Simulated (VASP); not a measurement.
Set up this calculation in VASP 6.6.1, as the native input.

| Property | Result |
| --- | --- |
| Task | single point |
| Functional | PBE |
| Potentials or basis | VASP PAW PBE potentials, release 64 (P, Ta_pv) |
| Cutoff | 520 eV |
| k mesh | 9 × 9 × 1 |
| Occupations | fermi-dirac, width 0.05 eV |
| Spin | no spin polarisation |
| Dipole correction | yes |
| Further INCAR settings | ALGO = Normal; EDIFF = 1e-07; NBANDS = 44 |

The structure of Ta4P5 lies in POSCAR:

```
Ta4P5
1.0
    3.3203021954      0.0000000000      0.0000000000
   -1.6601510977      2.8754660495      0.0000000000
    0.0000000000      0.0000000000     28.2480438000
P Ta
5 4
Direct
    0.0000000000      0.0000000000      0.2655051108
    0.0000000000      0.0000000000      0.3827525554
    0.0000000000      0.0000000000      0.5000000000
    0.0000000000      0.0000000000      0.6172474446
    0.0000000000      0.0000000000      0.7344948892
    0.6666666700      0.3333333400      0.3241288331
    0.6666666700      0.3333333400      0.4413762777
    0.6666666700      0.3333333400      0.5586237223
    0.6666666700      0.3333333400      0.6758711669
```

The cell isn't the ideal one: the (0 0 1) slab of TaP, cut from the database cell, not relaxed.

One way to write it, as run:

INCAR

```
SYSTEM = Ta4P5
PREC = Accurate
ENCUT = 520
EDIFF = 1E-7
ISMEAR = -1
SIGMA = 0.05
LREAL = .FALSE.
LASPH = .TRUE.
NELM = 60
ALGO = Normal
ISIF = 2
LWAVE = .FALSE.
LCHARG = .TRUE.
LDIPOL = .TRUE.
IDIPOL = 3
DIPOL = 0.5 0.5 0.500
GGA = PE
LELF = .TRUE.
LVHAR = .TRUE.
LVACPOTAV = .TRUE.
NBANDS = 44
```

KPOINTS

```
regular mesh
0
G
  9 9 1
  0 0 0
```

Potentials or basis: VASP PAW PBE potentials, release 64 (P, Ta_pv).

Command:

```bash
$ cat potpaw_PBE.64/P/POTCAR potpaw_PBE.64/Ta_pv/POTCAR > POTCAR
$ mpirun -np 1 vasp_std > vasp.out
```

It gave:

| Property | Result |
| --- | --- |
| Largest force | 2.163 eV/Å |
| Band gap on the k mesh | none (metal or under the smearing width) |
| Work function of the upper face | 5.52 eV |
| Work function of the lower face | 5.52 eV |

Run time: 4.6 min on 1 thread of Intel(R) Xeon(R) Platinum 8488C (Sapphire Rapids) (shared host), peak memory 0.43 GiB.
